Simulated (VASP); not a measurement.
# TePd (P3m1) in VASP: single point with PBEsol

Aim: the single point of TePd with PBEsol.

Everything below comes from runs of VASP 6.6.1. Logs are shortened: lines on timing, memory, paths and dates and some standing lists are left out, and cuts for length are marked.

## Step 1: The cell of the first run

Symmetry: P3m1, No. 156, trigonal system. Conventional cell: a = 4.152 Å, b = 4.152 Å, c = 5.672 Å, α = 90.00°, β = 90.00°, γ = 120.00°. Within 3.8 Å of Te (site symmetry 3m) lie 6 Pd at 2.79 to 2.89 Å and 6 Te at 3.71 Å. Within 3.5 Å of Te (site symmetry 3m) lie 6 Pd at 2.69 to 2.79 Å. Pd (site symmetry 3m) has 2 Pd at 2.64 to 3.04 Å and 6 Te at 2.69 to 2.89 Å within 3.5 Å. Pd (site symmetry 3m) has 2 Pd at 2.64 to 3.04 Å and 6 Te at 2.79 Å within 3.5 Å.

## Step 2: Single point, PBEsol (atom 3 (Pd) moved by (+0.000, -0.200) A along [1 1 0] and z)

The input, INCAR:

```
  PREC = Accurate
  ENCUT = 500
  EDIFF = 1E-6
  ISMEAR = 0
  SIGMA = 0.15
  LREAL = F
  LASPH = T
  NELM = 120
  ALGO = Normal
  ISIF = 2
  LWAVE = F
  LCHARG = F
  GGA = PS
  NBANDS = 24
  GGA_COMPAT = F
```

The input, KPOINTS:

```
Automatic mesh
0
Gamma
  12 12 8
```

The input, POSCAR:

```
TePd
1.0
    4.1520982337      0.0000000000      0.0000000000
   -2.0760491169      3.5958225494      0.0000000000
    0.0000000000      0.0000000000      5.6719000000
Te Pd
2 2
Direct
    0.3333333333      0.6666666667      0.2500000000
    0.6666666667      0.3333333333      0.7500000000
    0.0000000000      0.0000000000     -0.0352615526
    0.0000000000      0.0000000000      0.5000000000
```

Potentials or basis: VASP PAW PBE potentials, release 64 (Te, Pd).

Launch:

```bash
$ cat potpaw_PBE.64/Te/POTCAR potpaw_PBE.64/Pd/POTCAR > POTCAR
$ mpirun -np 1 vasp_std > vasp.out
```

OUTCAR:

```text
PREC = Accurate
   ENCUT = 500
   EDIFF = 1E-6
   ISMEAR = 0
   LREAL = F
   LASPH = T
   NELM = 120
   ISIF = 2
   GGA = PS

 ion  position               nearest neighbor table
   1  0.333  0.667  0.250-   4 2.79   4 2.79   4 2.79   3 2.89   3 2.89   3 2.89
   2  0.667  0.333  0.750-   3 2.69   3 2.69   3 2.69   4 2.79   4 2.79   4 2.79
   3  0.000  0.000  0.965-   4 2.64   2 2.69   2 2.69   2 2.69   1 2.89   1 2.89   1 2.89   4 3.04

   4  0.000  0.000  0.500-   3 2.64   2 2.79   1 2.79   2 2.79   1 2.79   2 2.79   1 2.79   3 3.04

  LATTYP: Found a hexagonal cell.
 ALAT       =     4.1520982337
 C/A-ratio  =     1.3660322277

  Lattice vectors:

 A1 = (   4.1520982337,   0.0000000000,   0.0000000000)
 A2 = (  -2.0760491169,   3.5958225494,   0.0000000000)
 A3 = (   0.0000000000,   0.0000000000,   5.6719000000)

Analysis of symmetry for initial positions (statically):
=====================================================================
 Subroutine PRICEL returns:
 Original cell was already a primitive cell.

 Routine SETGRP: Setting up the symmetry group for a
 hexagonal supercell.

 Subroutine GETGRP returns: Found  6 space group operations
 (whereof  6 operations were pure point group operations)
 out of a pool of 24 trial point group operations.

The static configuration has the point symmetry C_3v.

Analysis of symmetry for dynamics (positions and initial velocities):
=====================================================================
 Subroutine PRICEL returns:
 Original cell was already a primitive cell.

 Routine SETGRP: Setting up the symmetry group for a
 hexagonal supercell.

 Subroutine GETGRP returns: Found  6 space group operations
 (whereof  6 operations were pure point group operations)
 out of a pool of 24 trial point group operations.

The dynamic configuration has the point symmetry C_3v.

 Subroutine INISYM returns: Found  6 space group operations
 (whereof  6 operations are pure point group operations),
 and found     1 'primitive' translations

----------------------------------------------------------------------------------------

                                     Primitive cell

  volume of cell :      84.6826

  direct lattice vectors                    reciprocal lattice vectors
     4.152098234  0.000000000  0.000000000     0.240842086  0.139050243  0.000000000
    -2.076049117  3.595822549  0.000000000     0.000000000  0.278100486  0.000000000
     0.000000000  0.000000000  5.671900000     0.000000000  0.000000000  0.176307763

  length of vectors
     4.152098234  4.152098234  5.671900000     0.278100486  0.278100486  0.176307763

  position of ions in fractional coordinates (direct lattice)
     0.333333333  0.666666667  0.250000000
     0.666666667  0.333333333  0.750000000
     0.000000000  0.000000000  0.964738447
     0.000000000  0.000000000  0.500000000

  ion indices of the primitive-cell ions
   primitive index   ion index
                 1           1
                 2           2
                 3           3
                 4           4

----------------------------------------------------------------------------------------

 KPOINTS: Automatic mesh

Automatic generation of k-mesh.
 Grid dimensions read from file:
 generate k-points for:   12   12    8

 Generating k-lattice:

  Cartesian coordinates                     Fractional coordinates (reciprocal lattice)
     0.020070174  0.011587520  0.000000000     0.083333333  0.000000000  0.000000000
     0.000000000  0.023175041  0.000000000     0.000000000  0.083333333  0.000000000
     0.000000000  0.000000000  0.022038470     0.000000000  0.000000000  0.125000000

  Length of vectors
     0.023175041  0.023175041  0.022038470

  Shift w.r.t. Gamma in fractional coordinates (k-lattice)
     0.000000000  0.000000000  0.000000000

 Subroutine IBZKPT returns following result:
 ===========================================

 Found    131 irreducible k-points:

 Following reciprocal coordinates:
            Coordinates               Weight
  0.000000  0.000000  0.000000      1.000000
  0.083333  0.000000  0.000000      6.000000
  0.166667  0.000000  0.000000      6.000000
  0.250000  0.000000  0.000000      6.000000
  0.333333  0.000000  0.000000      6.000000
  0.416667  0.000000  0.000000      6.000000
[... 16 lines left out ...]
  0.166667  0.000000  0.125000      6.000000
  0.000000  0.166667  0.125000      6.000000
 [... further k-points ...]
   k-points           NKPTS =    131   k-points in BZ     NKDIM =    131   number of bands    NBANDS=     24
   number of dos      NEDOS =    301   number of ions     NIONS =      4
   total plane-waves  NPLWV =  37800
   dimension x,y,z NGX =    30 NGY =   30 NGZ =   42
   dimension x,y,z NGXF=    60 NGYF=   60 NGZF=   84
   ions per type =               2   2
   NGX,Y,Z   is equivalent  to a cutoff of  12.01, 12.01, 12.31 a.u.
   NGXF,Y,Z  is equivalent  to a cutoff of  24.02, 24.02, 24.62 a.u.
 SYSTEM =  unknown system
   PREC   = accura    normal or accurate (medium, high low for compatibility)
   ISTART =      0    job   : 0-new  1-cont  2-samecut
   ICHARG =      2    charge: 1-file 2-atom 10-const
   ISPIN  =      1    spin polarized calculation?
   LNONCOLLINEAR =      F non collinear calculations
   LSORBIT =      F    spin-orbit coupling
   LASPH  =      T    aspherical Exc in radial PAW
   ENCUT  =  500.0 eV  36.75 Ry    6.06 a.u.   7.57  7.57 10.34*2*pi/ulx,y,z
   NELM   =    120;   NELMIN=  2; NELMDL= -5     # of ELM steps
   EDIFF  = 0.1E-05   stopping-criterion for ELM
   LREAL  =      F    real-space projection
   EDIFFG = 0.1E-04   stopping-criterion for IOM
   NSW    =      0    number of steps for IOM
   IBRION =     -1    ionic relax: 0-MD 1-quasi-New 2-CG
   NFREE  =      0    steps in history (QN), initial steepest desc. (CG)
   ISIF   =      2    stress and relaxation
   ISYM   =      2    0-nonsym 1-usesym 2-fastsym
   POTIM  = 0.5000    time-step for ionic-motion
   TEBEG  =    0.0;   TEEND  =   0.0 temperature during run
   PSTRESS=    0.0 pullay stress
   NELECT =      32.0000    total number of electrons
   NUPDOWN=      -1.0000    fix difference up-down
   EMIN   =  10.00;   EMAX   =-10.00  energy-range for DOS
   EFERMI =   0.00;   METHOD = LEGACY
   ISMEAR =     0;   SIGMA  =   0.15  broadening in eV -4-tet -1-fermi 0-gaus
   EFERMI_NEDOS =   21; number of points for ismear=-14 and -15
   IALGO  =     38    algorithm
   IMIX   =      4    mixing-type and parameters
     AMIX     =   0.40;   BMIX     =  1.00
     AMIX_MAG =   1.60;   BMIX_MAG =  1.00
  volume/ion in A,a.u.               =      21.17       142.87
  Fermi-wavevector in a.u.,A,eV,Ry     =   1.183568  2.236620 19.059504  1.400834
  Thomas-Fermi vector in A             =   2.319800
   LORBIT       =      0    0 simple, 1 ext, 2 COOP (PROOUT), +10 PAW based schemes
   GGA     = PS    functional components
   LHFCALC =     F    Hartree Fock is set to
   AEXX    =    0.0000 exact exchange contribution
   IVDW    =     0    specifies the selected vdW correction
   LEPSILON=     F    determine dielectric tensor
   LRPA    =     F    only Hartree local field effects (RPA)
 non-spin polarized calculation
 Gauss-broadening in eV      SIGMA  =   0.15
  energy-cutoff  :      500.00
  volume of cell :       84.68
 maximum number of plane-waves:      2170
   NGX = 15   NGY = 15   NGZ = 21

 number of electron      31.9999993 magnetization

 Free energy of the ion-electron system (eV)
  ---------------------------------------------------
  ext. energy  EPLUGINS =         0.00000000
  ---------------------------------------------------
  free energy    TOTEN  =       -20.36669086 eV

  energy without entropy =      -20.34246098  energy(sigma->0) =      -20.35457592

 E-fermi :   9.0654     XC(G=0): -11.2761

 val. band max:        9.0616673830   @ k =   0.0000   0.1667   0.3750
 cond. band min:       9.0732465212   @ k =  -0.0833   0.3333   0.3750
 fundamental gap:      0.0115791382
 Fermi energy:         9.0654461237

 k-point     1 :       0.0000    0.0000    0.0000
  band No.  band energies     occupation
      1      -4.4519      2.00000
      2      -2.0538      2.00000
      3       2.5289      2.00000
      4       3.5437      2.00000
      5       3.5437      2.00000
      6       4.4713      2.00000
[... 16 lines left out ...]
     23      17.1195      0.00000
     24      17.1195      0.00000

 k-point     2 :       0.0833    0.0000    0.0000
  band No.  band energies     occupation
      1      -4.3888      2.00000
      2      -2.0756      2.00000
      3       2.6141      2.00000
      4       3.5665      2.00000
      5       3.6033      2.00000
      6       4.4509      2.00000
[... 16 lines left out ...]
     23      16.2564      0.00000
     24      16.6196      0.00000

 k-point     3 :       0.1667    0.0000    0.0000
  band No.  band energies     occupation
      1      -4.2050      2.00000
      2      -2.1378      2.00000
      3       2.8642      2.00000
      4       3.6262      2.00000
      5       3.7614      2.00000
      6       4.3436      2.00000
[... 16 lines left out ...]
     23      15.3339      0.00000
     24      15.8221      0.00000

 k-point     4 :       0.2500    0.0000    0.0000
  band No.  band energies     occupation
      1      -3.9194      2.00000
      2      -2.2334      2.00000
      3       3.2560      2.00000
      4       3.6963      2.00000
      5       3.7467      2.00000
      6       4.1806      2.00000
[... 16 lines left out ...]
     23      15.3197      0.00000
     24      16.3786      0.00000

 k-point     5 :       0.3333    0.0000    0.0000
  band No.  band energies     occupation
      1      -3.5685      2.00000
      2      -2.3583      2.00000
      3       3.1329      2.00000
      4       3.7437      2.00000
      5       3.7446      2.00000
      6       4.3945      2.00000
[... 451 lines left out ...]
 k-point    22 :       0.0000    0.0833    0.1250
  band No.  band energies     occupation
      1      -4.3304      2.00000
      2      -2.2204      2.00000
      3       2.7975      2.00000
      4       3.6166      2.00000
      5       3.6829      2.00000
      6       4.5195      2.00000
[... 16 lines left out ...]
     23      15.7722      0.00000
     24      16.4463      0.00000

 k-point    23 :       0.1667    0.0000    0.1250
  band No.  band energies     occupation
      1      -4.1502      2.00000
      2      -2.2542      2.00000
      3       2.9298      2.00000
      4       3.6710      2.00000
      5       3.9027      2.00000
      6       4.4093      2.00000
[... 16 lines left out ...]
     23      15.2809      0.00000
     24      15.9442      0.00000

 k-point    24 :       0.0000    0.1667    0.1250
  band No.  band energies     occupation
      1      -4.1500      2.00000
      2      -2.2546      2.00000
      3       2.9251      2.00000
      4       3.6738      2.00000
      5       3.9164      2.00000
      6       4.4120      2.00000
[... 16 lines left out ...]
     23      15.2781      0.00000
     24      15.9335      0.00000

 [... further k-points ...]
[... 5 lines left out ...]
  --------------------------------------------------------------------------------------
  -------------------------------------------------------------------------------------
  Total        0.0990226      0.0990226      0.4764930     -0.0000000      0.0000000      0.0000000
  in kB        1.8734861      1.8734861      9.0151433     -0.0000000      0.0000000      0.0000000
  external PRESSURE =       4.2540385 kB  Pullay stress =       0.0000000 kB

 VOLUME and BASIS-vectors are now :
 -----------------------------------------------------------------------------
  energy-cutoff  :      500.00
  volume of cell :       84.68
      direct lattice vectors                 reciprocal lattice vectors
     4.152098234  0.000000000  0.000000000     0.240842086  0.139050243  0.000000000
    -2.076049117  3.595822549  0.000000000     0.000000000  0.278100486  0.000000000
     0.000000000  0.000000000  5.671900000     0.000000000  0.000000000  0.176307763

 POSITION                                       TOTAL-FORCE (eV/Angst)
 -----------------------------------------------------------------------------------
     -0.00000      2.39722      1.41797        -0.000000      0.000000     -0.211671
      2.07605      1.19861      4.25392        -0.000000     -0.000000     -0.359379
      0.00000      0.00000      5.47190         0.000000     -0.000000      1.582999
      0.00000      0.00000      2.83595         0.000000      0.000000     -1.011950
 -----------------------------------------------------------------------------------
    total drift:                               -0.000000     -0.000000      0.000080

  FREE ENERGIE OF THE ION-ELECTRON SYSTEM (eV)
  ---------------------------------------------------
  free  energy   TOTEN  =       -20.3666908642 eV

  energy  without entropy=      -20.3424609819  energy(sigma->0) =      -20.35457592
```

Wall time 3.8 min (1 thread of Intel Xeon (Emerald Rapids), shared host); peak memory 0.35 GiB.

Results:

| Item | Value |
| --- | --- |
| Free energy | -20.3667 eV |
| Pressure | 0.4 GPa |
| Largest force | 1.583 eV/Å |
| Band gap on the k mesh | zero (bands 16 and 17 overlap by 1.36 eV) |

Forces on the atoms (eV/Å):
```
Te   0.000  0.000 -0.212
Te   0.000  0.000 -0.359
Pd   0.000  0.000  1.583
Pd   0.000  0.000 -1.012
```

Stress tensor (GPa, compression positive):
```
0.19 0.00 0.00
0.00 0.19 0.00
0.00 0.00 0.90
```

Caveat: the cell differs from its parent crystal (atom 3 (Pd) moved by (+0.000, -0.200) A along [1 1 0] and z); the PAW data sets were made with another functional, which shifts forces and pressure a little; spin-orbit coupling is left out, which moves the levels of the heavy elements.
